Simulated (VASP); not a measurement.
# MgCd3 (Fm-3m) in VASP: settings compared

MgCd3 is run at these levels: PBEsol, r2SCAN; tasks: single point.

All numbers are computed with VASP 6.6.1; they aren't measurements. Logs are shortened: lines on timing, memory, paths and dates and some standing lists are left out, and cuts for length are marked.

### 1 The cell of the first run

It takes space group Fm-3m (No. 225, cubic). Conventional cell: a = 7.289 Å, b = 7.289 Å, c = 7.289 Å, α = 90.00°, β = 90.00°, γ = 90.00°. Mg (site symmetry m-3m) has 14 Cd at 3.16 to 3.64 Å within 4.2 Å. Within 4.2 Å of Cd (site symmetry m-3m) lie 8 Cd at 3.16 Å and 6 Mg at 3.64 Å. Cd (site symmetry -43m) has 4 Mg at 3.16 Å and 10 Cd at 3.16 to 3.64 Å within 4.2 Å.

### 2 Single point, PBEsol (strained)

File INCAR:

```
SYSTEM = MgCd3
PREC     = Accurate       ! precision mode
ENCUT    = 520            ! plane-wave cutoff, eV
EDIFF    = 1E-6           ! SCF threshold, eV
ISMEAR   = 0              ! smearing method
SIGMA    = 0.1            ! smearing width, eV
LREAL    = .False.        ! projectors in reciprocal space
LASPH    = .True.         ! aspherical terms in the spheres
NELM     = 100            ! most SCF steps
ALGO     = Fast           ! electronic algorithm
ISIF     = 2              ! what is computed and relaxed
LWAVE    = .False.        ! write WAVECAR
LCHARG   = .False.        ! write CHGCAR
GGA      = PS             ! functional
NBANDS   = 27             ! bands
```

File KPOINTS:

```
Automatic mesh
0
Gamma
  10 10 10
  0 0 0
```

File POSCAR:

```
MgCd3
1.0
    0.0000000000      3.6445521680      3.6445521680
    3.6445521680      0.0000000000      3.6445521680
    3.6445521680      3.6445521680      0.0000000000
Mg Cd
1 3
Direct
    0.5000000000      0.5000000000      0.5000000000
    0.0000000000      0.0000000000      0.0000000000
    0.2500000000      0.2500000000      0.2500000000
    0.7500000000      0.7500000000      0.7500000000
```

Potentials or basis: VASP PAW PBE potentials, release 64 (Mg, Cd).

On the command line:

```console
> cat potpaw_PBE.64/Mg/POTCAR potpaw_PBE.64/Cd/POTCAR > POTCAR
> mpirun -np 1 vasp_std > vasp.out
```

OUTCAR:

```text
SYSTEM = MgCd3
   PREC = Accurate
   ENCUT = 520
   EDIFF = 1E-6
   ISMEAR = 0
   LREAL = .False.
   LASPH = .True.
   NELM = 100
   ISIF = 2
   GGA = PS

 ion  position               nearest neighbor table
   1  0.500  0.500  0.500-   3 3.16   3 3.16   3 3.16   4 3.16   4 3.16   4 3.16   4 3.16   3 3.16
                             2 3.64   2 3.64   2 3.64   2 3.64   2 3.64   2 3.64
   2  0.000  0.000  0.000-   4 3.16   4 3.16   4 3.16   3 3.16   3 3.16   3 3.16   4 3.16   3 3.16
                             1 3.64   1 3.64   1 3.64   1 3.64   1 3.64   1 3.64
   3  0.250  0.250  0.250-   2 3.16   2 3.16   2 3.16   1 3.16   1 3.16   1 3.16   2 3.16   1 3.16
                             4 3.64   4 3.64   4 3.64   4 3.64   4 3.64   4 3.64
   4  0.750  0.750  0.750-   1 3.16   1 3.16   1 3.16   2 3.16   2 3.16   2 3.16   2 3.16   1 3.16
                             3 3.64   3 3.64   3 3.64   3 3.64   3 3.64   3 3.64

  LATTYP: Found a face centered cubic cell.
 ALAT       =     7.2891043360

  Lattice vectors:

 A1 = (   0.0000000000,   3.6445521680,   3.6445521680)
 A2 = (   3.6445521680,   0.0000000000,   3.6445521680)
 A3 = (   3.6445521680,   3.6445521680,   0.0000000000)

Analysis of symmetry for initial positions (statically):
=====================================================================
 Subroutine PRICEL returns:
 Original cell was already a primitive cell.

 Routine SETGRP: Setting up the symmetry group for a
 face centered cubic supercell.

 Subroutine GETGRP returns: Found 48 space group operations
 (whereof 48 operations were pure point group operations)
 out of a pool of 48 trial point group operations.

The static configuration has the point symmetry O_h .

Analysis of symmetry for dynamics (positions and initial velocities):
=====================================================================
 Subroutine PRICEL returns:
 Original cell was already a primitive cell.

 Routine SETGRP: Setting up the symmetry group for a
 face centered cubic supercell.

 Subroutine GETGRP returns: Found 48 space group operations
 (whereof 48 operations were pure point group operations)
 out of a pool of 48 trial point group operations.

The dynamic configuration has the point symmetry O_h .

 Subroutine INISYM returns: Found 48 space group operations
 (whereof 48 operations are pure point group operations),
 and found     1 'primitive' translations

----------------------------------------------------------------------------------------

                                     Primitive cell

  volume of cell :      96.8194

[... 96 lines left out ...]
   IBRION =     -1    ionic relax: 0-MD 1-quasi-New 2-CG
   NFREE  =      0    steps in history (QN), initial steepest desc. (CG)
   ISIF   =      2    stress and relaxation
   ISYM   =      2    0-nonsym 1-usesym 2-fastsym
   POTIM  = 0.5000    time-step for ionic-motion
   TEBEG  =    0.0;   TEEND  =   0.0 temperature during run
   PSTRESS=    0.0 pullay stress
   NELECT =      38.0000    total number of electrons
   NUPDOWN=      -1.0000    fix difference up-down
   EMIN   =  10.00;   EMAX   =-10.00  energy-range for DOS
   EFERMI =   0.00;   METHOD = LEGACY
   ISMEAR =     0;   SIGMA  =   0.10  broadening in eV -4-tet -1-fermi 0-gaus
   EFERMI_NEDOS =   21; number of points for ismear=-14 and -15
   IALGO  =     68    algorithm
   IMIX   =      4    mixing-type and parameters
     AMIX     =   0.40;   BMIX     =  1.00
     AMIX_MAG =   1.60;   BMIX_MAG =  1.00
  volume/ion in A,a.u.               =      24.20       163.34
  Fermi-wavevector in a.u.,A,eV,Ry     =   1.198621  2.265065 19.547383  1.436692
  Thomas-Fermi vector in A             =   2.334505
   LORBIT       =      0    0 simple, 1 ext, 2 COOP (PROOUT), +10 PAW based schemes
   GGA     = PS    functional components
   LHFCALC =     F    Hartree Fock is set to
   AEXX    =    0.0000 exact exchange contribution
   IVDW    =     0    specifies the selected vdW correction
   LEPSILON=     F    determine dielectric tensor
   LRPA    =     F    only Hartree local field effects (RPA)
 non-spin polarized calculation
 RMM-DIIS sequential band-by-band and
 Gauss-broadening in eV      SIGMA  =   0.10
  energy-cutoff  :      520.00
  volume of cell :       96.82
 maximum number of plane-waves:      2661
 NGX is ok and might be reduce to    40
   NGX = 19   NGY = 19   NGZ = 19

 number of electron      38.0000016 magnetization

 Free energy of the ion-electron system (eV)
  ---------------------------------------------------
  ext. energy  EPLUGINS =         0.00000000
  ---------------------------------------------------
  free energy    TOTEN  =        -5.17587488 eV

  energy without entropy =       -5.17086240  energy(sigma->0) =       -5.17336864

 E-fermi :   2.1681     XC(G=0): -10.0580

 val. band max:        2.1606615244   @ k =   0.5000   0.1000   0.0000
 cond. band min:       2.2293767390   @ k =  -0.3000   0.2000   0.0000
 fundamental gap:      0.0687152145
 Fermi energy:         2.1681396845

 k-point     1 :       0.0000    0.0000    0.0000
  band No.  band energies     occupation
      1      -6.9622      2.00000
      2      -6.9622      2.00000
      3      -6.7601      2.00000
      4      -6.7601      2.00000
      5      -6.7601      2.00000
      6      -6.7372      2.00000
[... 709 lines left out ...]
     26       9.3829      0.00000
     27       9.7011      0.00000

 [... further k-points ...]

------------------------ aborting loop because EDIFF is reached ----------------------------------------

  FORCE on cell =-STRESS in cart. coord.  units (eV):
  Direction    XX          YY          ZZ          XY          YZ          ZX
  --------------------------------------------------------------------------------------
  -------------------------------------------------------------------------------------
  Total       -3.1261343     -3.1261343     -3.1261343      0.0000000      0.0000000      0.0000000
  in kB      -51.7315751    -51.7315751    -51.7315751      0.0000000      0.0000000      0.0000000
  external PRESSURE =     -51.7315751 kB  Pullay stress =       0.0000000 kB

 VOLUME and BASIS-vectors are now :
 -----------------------------------------------------------------------------
  energy-cutoff  :      520.00
  volume of cell :       96.82
      direct lattice vectors                 reciprocal lattice vectors
     0.000000000  3.644552168  3.644552168    -0.137191067  0.137191067  0.137191067
     3.644552168  0.000000000  3.644552168     0.137191067 -0.137191067  0.137191067
     3.644552168  3.644552168  0.000000000     0.137191067  0.137191067 -0.137191067

 POSITION                                       TOTAL-FORCE (eV/Angst)
 -----------------------------------------------------------------------------------
      3.64455      3.64455      3.64455        -0.000000      0.000000      0.000000
      0.00000      0.00000      0.00000        -0.000000      0.000000      0.000000
      1.82228      1.82228      1.82228         0.000000      0.000000     -0.000000
      5.46683      5.46683      5.46683        -0.000000     -0.000000      0.000000
 -----------------------------------------------------------------------------------
    total drift:                               -0.000000     -0.000000      0.000000

  FREE ENERGIE OF THE ION-ELECTRON SYSTEM (eV)
  ---------------------------------------------------
  free  energy   TOTEN  =        -5.1758748847 eV

  energy  without entropy=       -5.1708623950  energy(sigma->0) =       -5.17336864
```

stdout:

```text
POSCAR found type information on POSCAR MgCd
 POSCAR found :  2 types and       4 ions
 scaLAPACK will be used
 -----------------------------------------------------------------------------
|                                                                             |
|                                                                             |
|     You enforced a specific xc type in the INCAR file but a different       |
|     I HOPE YOU KNOW WHAT YOU ARE DOING!                                     |
|                                                                             |
 -----------------------------------------------------------------------------

 LDA part: xc-table for (Slater+PW92), standard interpolation
 POSCAR, INCAR and KPOINTS ok, starting setup
 FFT: planning ... GRIDC
 FFT: planning ... GRID_SOFT
 FFT: planning ... GRID
 WAVECAR not read
 entering main loop
```

Run time: 42 s. Hardware: 1 thread of Intel Xeon 6975P-C (Granite Rapids), shared host; peak memory 0.3 GiB.

What came out:

| Property | Result |
| --- | --- |
| Free energy | -5.1759 eV |
| Pressure | -5.2 GPa |
| Band gap on the k mesh | zero (bands 19 and 20 overlap by 3.21 eV) |

Levels at points of the mesh, in eV from the Fermi level:
```tsv
k point	band 16	band 17	band 18	band 19	band 20	band 21	band 22	band 23
(0.00, 0.00, 0.00)	-7.89	0.68	1.48	1.49	1.49	1.49	2.22	2.22
(0.50, 0.00, 0.00)	-5.55	-5.34	0.50	0.66	0.66	0.95	1.21	1.21
(0.50, 0.50, 0.00)	-4.78	-4.59	-1.76	-1.76	-1.61	-0.46	6.44	6.44
```

Caveat: the cell differs from its parent crystal (strained); the cell stands under tension; the PAW data sets were made with another functional, which shifts forces and pressure a little.

### 3 Single point, PBEsol (strained)

File INCAR:

```
SYSTEM = MgCd3
  PREC = Accurate
  ENCUT = 520
  EDIFF = 1E-7
  ISMEAR = 0
  SIGMA = 0.1
  LREAL = .False.
  LASPH = .True.
  NELM = 100
  ALGO = Fast
  ISIF = 2
  LWAVE = .False.
  LCHARG = .False.
  GGA = PS
  NBANDS = 27
```

KPOINTS is that of step 2.

File POSCAR:

```
MgCd3
1.0
    0.0000000000      3.6997812380      3.6997812380
    3.6997812380      0.0000000000      3.6997812380
    3.6997812380      3.6997812380      0.0000000000
Mg Cd
1 3
Direct
    0.5000000000      0.5000000000      0.5000000000
    0.0000000000      0.0000000000      0.0000000000
    0.2500000000      0.2500000000      0.2500000000
    0.7500000000      0.7500000000      0.7500000000
```

Potentials or basis: VASP PAW PBE potentials, release 64 (Mg, Cd).

On the command line:

```console
> cat potpaw_PBE.64/Mg/POTCAR potpaw_PBE.64/Cd/POTCAR > POTCAR
> mpirun -np 1 vasp_std > vasp.out
```

Wall time 49 s (1 thread of Intel Xeon 6975P-C (Granite Rapids), shared host); peak memory 0.3 GiB.

It converged, with:

- Free energy: -5.0202 eV
- Pressure: -5.9 GPa
- Band gap on the k mesh: zero (bands 19 and 20 overlap by 3.13 eV)

Levels at points of the mesh, in eV from the Fermi level:
| k point | band 17 | band 18 | band 19 | band 20 | band 21 | band 22 |
| --- | --- | --- | --- | --- | --- | --- |
| (0.00, 0.00, 0.00) | 0.52 | 1.30 | 1.49 | 1.49 | 1.49 | 2.17 |
| (0.50, 0.00, 0.00) | -5.16 | 0.36 | 0.70 | 0.70 | 0.84 | 1.20 |
| (0.50, 0.50, 0.00) | -4.43 | -1.64 | -1.63 | -1.63 | -0.54 | 6.26 |

Caveat: the cell differs from its parent crystal (strained); the cell stands under tension; the PAW data sets were made with another functional, which shifts forces and pressure a little.

### 4 Single point, r2SCAN (strained)

File POSCAR:

```
MgCd3
1.0
    0.0000000000      3.4729526152      3.4729526152
    3.4729526152      0.0000000000      3.4729526152
    3.4729526152      3.4729526152      0.0000000000
Mg Cd
1 3
Direct
    0.5000000000      0.5000000000      0.5000000000
    0.0000000000      0.0000000000      0.0000000000
    0.2500000000      0.2500000000      0.2500000000
    0.7500000000      0.7500000000      0.7500000000
```

File INCAR.step1:

```
SYSTEM = MgCd3
ALGO = Normal
EDIFF = 1E-4
ENCUT = 520
GGA = PE
ISMEAR = 0
LASPH = .True.
LCHARG = .False.
LREAL = .False.
LWAVE = .True.
NBANDS = 27
NELM = 80
PREC = Accurate
SIGMA = 0.1
```

File INCAR.step2:

```
SYSTEM = MgCd3
ALGO = Normal
EDIFF = 1E-7
ENCUT = 520
ISIF = 2
ISMEAR = 0
ISTART = 1
LASPH = .True.
LCHARG = .True.
LELF = .True.
LMIXTAU = .True.
LREAL = .False.
LVHAR = .True.
LWAVE = .False.
METAGGA = R2SCAN
NBANDS = 27
NELM = 80
PREC = Accurate
SIGMA = 0.1
```

File KPOINTS:

```
k-points
0
Gamma
  10 10 10
  0 0 0
```

On the command line:

```console
> cat potpaw_PBE.64/Mg/POTCAR potpaw_PBE.64/Cd/POTCAR > POTCAR
> cp INCAR.step1 INCAR
> mpirun -np 1 vasp_std > vasp.out
> cp INCAR.step2 INCAR
> mpirun -np 1 vasp_std > vasp.out
```

Run time: 3.2 min. Hardware: 1 thread of Intel Xeon 6975P-C (Granite Rapids), shared host; peak memory 0.31 GiB.

Results (log left out):

* Free energy: -64.4470 eV
* Pressure: 0.9 GPa
* Band gap on the k mesh: zero (bands 19 and 20 overlap by 3.28 eV)

Levels at points of the mesh, in eV from the Fermi level:
| k point | band 17 | band 18 | band 19 | band 20 | band 21 | band 22 |
| --- | --- | --- | --- | --- | --- | --- |
| (0.00, 0.00, 0.00) | 1.41 | 1.41 | 1.41 | 1.49 | 2.39 | 2.39 |
| (0.50, 0.00, 0.00) | -6.35 | 0.47 | 0.47 | 1.13 | 1.20 | 1.20 |
| (0.50, 0.50, 0.00) | -5.43 | -2.46 | -2.46 | -1.53 | -0.11 | 7.35 |

Caveat: the cell differs from its parent crystal (strained); the PAW data sets were made with another functional, which shifts forces and pressure a little.

### 5 Summary

| level | cell | gap on the mesh (eV) | pressure (GPa) |
| --- | --- | --- | --- |
| PBEsol | a = 5.154 Å, angles 60.0°, 4 atoms | none | -5.2 |
| PBEsol | a = 5.232 Å, angles 60.0°, 4 atoms | none | -5.9 |
| r2SCAN | a = 4.911 Å, angles 60.0°, 4 atoms | none | 0.9 |

Alike in all rows: task single point; potentials or basis VASP PAW PBE potentials, release 64 (Mg, Cd); no spin polarisation; k mesh 10 × 10 × 10; cutoff (eV) 520; smearing gaussian 0.1 eV.

Caveats: the PAW data sets were made with another functional, which shifts forces and pressure a little; the cell stands under tension (at least some runs).

Total energies depend on the potentials used, so only differences within one code and one set of settings carry meaning.

The gap in the log of VASP goes by the Fermi energy; the results here count the filled bands.